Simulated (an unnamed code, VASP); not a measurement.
# GaN in two plane-wave programs, part 2 of 2

Aim: how closely do two programs agree when they are given the same cell, functional and k mesh? The structure shown is the end of the unnamed-code relaxation below.

VASP 6.6.1 and the unnamed code.

So far. Step 3 (VASP: single point, PBE, pair 1): The run ends at a pressure of 7.53 GPa.

## 6. VASP: single point, PBE, pair 2 (continued)

Level of this step: PBE; plane waves and PAW (N, Ga_d) (VASP).

Numbers of over 12 decimals in the logs are rounded to 6 here.

From OUTCAR (step 6):

```text
  Total        1.1658046      1.1658046     -0.0200971      0.0000000      0.0000000      0.0000000
  in kB       81.9096530     81.9096530     -1.4120296      0.0000000      0.0000000      0.0000000
  external PRESSURE =      54.1357588 kB  Pullay stress =       0.0000000 kB

 POSITION                                       TOTAL-FORCE (eV/Angst)
 -----------------------------------------------------------------------------------
      1.10309      1.10309      1.17127        -0.000000     -0.000000      0.000000
      0.00000      0.00000      0.00000         0.000000      0.000000     -0.000000
 -----------------------------------------------------------------------------------
    total drift:                               -0.000000     -0.000000      0.000001

  FREE ENERGIE OF THE ION-ELECTRON SYSTEM (eV)
  ---------------------------------------------------
  free  energy   TOTEN  =       -12.1192564846 eV

  energy  without entropy=      -12.1192564846  energy(sigma->0) =      -12.11925648

[... 1 part as in an earlier step ...]

[... 2 further parts left out ...]
[key lines of the parts left out:]
E-fermi :   6.2404
```

The run ends at a pressure of 5.41 GPa.

## 7. Differences

Both answers:

```tsv
quantity	unnamed code	VASP	difference
pressure (GPa)	5.54	5.41	+0.13
gap on the k mesh (eV)	1.626	1.631	-0.006
```

A gap on the mesh is an upper bound, since the band edges may lie between its points.

## 8. The unnamed code: relaxation, PBE

This run makes the geometry at which the two programs are then compared. The cell compared in this pair holds 23.30 Å³, against 22.80 Å³ for the pair before.

The structure compared here is the end of the unnamed-code relaxation.

The input, input.yaml:

```yaml
crystal:
  lattice:
    - [0.0, 2.2516699689, 2.27441411]
    - [2.2516699689, 0.0, 2.27441411]
    - [2.2516699689, 2.2516699689, 0.0]
  atoms:
    - { symbol: "N", position: [0.25, 0.25, 0.25] }
    - { symbol: Ga, position: [0.0, 0.0, 0.0] }
  conventional_axes: [[-1, 1, 1], [1, -1, 1], [1, 1, -1]]
kpoints:
  mp_grid: { grid: [16, 16, 16] }
hamiltonian:
  xc: pbe
  pseudopotentials: { kind: paw, paw: { folder: soft_1 } }
scf:
  occupations: { method: fixed }
output:
  forces: true
  stress: true
  eigenvalues: true
relax:
  adjacent_minimum: "off"
  f_tol: 0.001
  max_steps: 60
  cell: { stress_tol: 0.01, fix: [a, b, gamma] }
```

Run with:

```
$ dft run input.yaml --threads 4 --pin off --max-ram 10240MiB --backend cpu --events-out ev --progress --plain --runs-dir out
```

The program printed:

```text
[...]
Crystal: 2 atoms, lattice volume = 23.063 Å³
Basis set: ecut = 420 eV, 459 PW (Γ), exchange–correlation on 48×48×48 points (8 copies of the dense FFT grid, shifted against one another)
Bands: 13, of which v1, the nominal top of the filled ones, is band 9 counted from 1 (8 counted from 0)
Symmetry: 8 space group operations
[...]
k-points: 349 of 4096 (time reversal used)
[...]
k-point 348: bands = [... 5 lower, -2.1727, 3.1778, 6.8341, 6.8341, 12.8070, 16.1390, 20.7714, 23.2165]
--- Relaxed structure (4 steps of the walk, 4 accepted, 2 SCFs on fresh bases) ---
[...]
cell:  # Å, volume = 23.2987 Å³
    - [0, 2.2516699689, 2.297697]
    - [2.2516699689, 0, 2.297697]
    - [2.2516699689, 2.2516699689, 0]
  atoms:
    - { symbol: N, position: [0.25, 0.25, 0.25] }
    - { symbol: Ga, position: [0, 0, 0] }
[key lines of the parts left out:]
SCF converged after 5 iterations
Free energy (F): -4167.909294 eV
Fermi energy:    9.402554 eV
P = ⅓ Tr σ = 1.7198 GPa (17.198 kbar)
```

The job ended after 14 s (4 threads of Arm Neoverse V2, shared host; peak memory 0.45 GiB).

## 9. VASP: single point, PBE, pair 3

The same cell, functional and mesh now go to VASP, with its own data sets.

The input, INCAR:

```
SYSTEM = GaN
PREC = Accurate
ENCUT = 600
EDIFF = 1E-06
NELM = 120
ISMEAR = 0
SIGMA = 0.01
LREAL = .FALSE.
ALGO = Normal
GGA = PE
NBANDS = 15
LORBIT = 11
LWAVE = .FALSE.
LCHARG = .FALSE.
ISIF = 2
LASPH = .TRUE.
GGA_COMPAT = .FALSE.
EFERMI = MIDGAP
KPAR = 2
```

The input, POSCAR:

```
GaN
1.0
    0.0000000000      2.2516699689      2.2976966101
    2.2516699689      0.0000000000      2.2976966101
    2.2516699689      2.2516699689      0.0000000000
N Ga
1 1
Direct
    0.2500000000      0.2500000000      0.2500000000
    0.0000000000      0.0000000000      0.0000000000
```

The input, KPOINTS:

```
Automatic mesh
0
Gamma
16 16 16
0 0 0
```

PAW data sets: N and Ga_d (PBE family, release 64).

Run with:

```
$ mpirun -np 2 vasp_std
```

The program printed:

```text
[... set-up lines as in an earlier step ...]
 entering main loop
       N       E                     dE             d eps       ncg     rms          rms(c)
DAV:   1     0.908298928267E+02    0.90830E+02   -0.10285E+04 11562   0.233E+03
DAV:   2    -0.717161462523E+01   -0.98002E+02   -0.90875E+02 12104   0.361E+02
DAV:   3    -0.140288066095E+02   -0.68572E+01   -0.68228E+01 11716   0.826E+01
DAV:   4    -0.141226282628E+02   -0.93822E-01   -0.93791E-01 13454   0.104E+01
[...]
DAV:  11    -0.121511961235E+02    0.75153E-04   -0.27308E-04 15558   0.276E-01    0.104E-02
DAV:  12    -0.121512024349E+02   -0.63114E-05   -0.28178E-05 12223   0.667E-02    0.876E-03
DAV:  13    -0.121512022883E+02    0.14660E-06   -0.14869E-06 12617   0.131E-02
   1 F= -.12151202E+02 E0= -.12151202E+02  d E =0.000000E+00
```

Parts of OUTCAR (step 9):

```text
  Total        0.3605803      0.3605803     -0.0155506      0.0000000      0.0000000      0.0000000
  in kB       24.7959345     24.7959345     -1.0693628      0.0000000      0.0000000      0.0000000
  external PRESSURE =      16.1741688 kB  Pullay stress =       0.0000000 kB

 POSITION                                       TOTAL-FORCE (eV/Angst)
 -----------------------------------------------------------------------------------
      1.12583      1.12583      1.14885         0.000000      0.000000     -0.000000
      0.00000      0.00000      0.00000        -0.000000     -0.000000      0.000000
 -----------------------------------------------------------------------------------
    total drift:                               -0.000000     -0.000000      0.000001

  FREE ENERGIE OF THE ION-ELECTRON SYSTEM (eV)
  ---------------------------------------------------
  free  energy   TOTEN  =       -12.1512022883 eV

  energy  without entropy=      -12.1512022883  energy(sigma->0) =      -12.15120229

[... 1 part as in an earlier step ...]

[... 2 further parts left out ...]
[key lines of the parts left out:]
E-fermi :   5.9095
```

The run ends at a pressure of 1.62 GPa.

## 10. Side by side

Compared:

```tsv
quantity	unnamed code	VASP	difference
pressure (GPa)	1.72	1.62	+0.10
gap on the k mesh (eV)	1.571	1.576	-0.005
```

A gap on the mesh is an upper bound, since the band edges may lie between its points.

## 11. Results

```yaml
difference_in_gap_on_the_k_mesh_single_point_pbe_pair_1: -0.0063 eV
difference_in_gap_on_the_k_mesh_single_point_pbe_pair_2: -0.0056 eV
difference_in_gap_on_the_k_mesh_single_point_pbe_pair_3: -0.0047 eV
```

What this shows: The difference in gap on the k mesh is -0.0063 eV (single point, PBE, pair 1), within the 0.08 eV picked in this series as the mark of a large difference. 6 further pairs of this series are not shown here. Such differences can come from data sets, numerical settings and the points named under the comparisons, not from the functional's error against experiment.

[Lines on the potential files, build, host, timing and source positions are cut from VASP's logs without a mark.]

[Logs are printed without paths, hosts, clocks, repeated set-up lines and the standing remarks that a program may print on its own settings, such as how far it seeks lower states.]

[Hosts, paths, dates, database ids (printed as entryN), source tags and the programs' standing remarks are cut or masked in the printed files.]

[VASP runs that did not converge can be left out without a line of their own.]
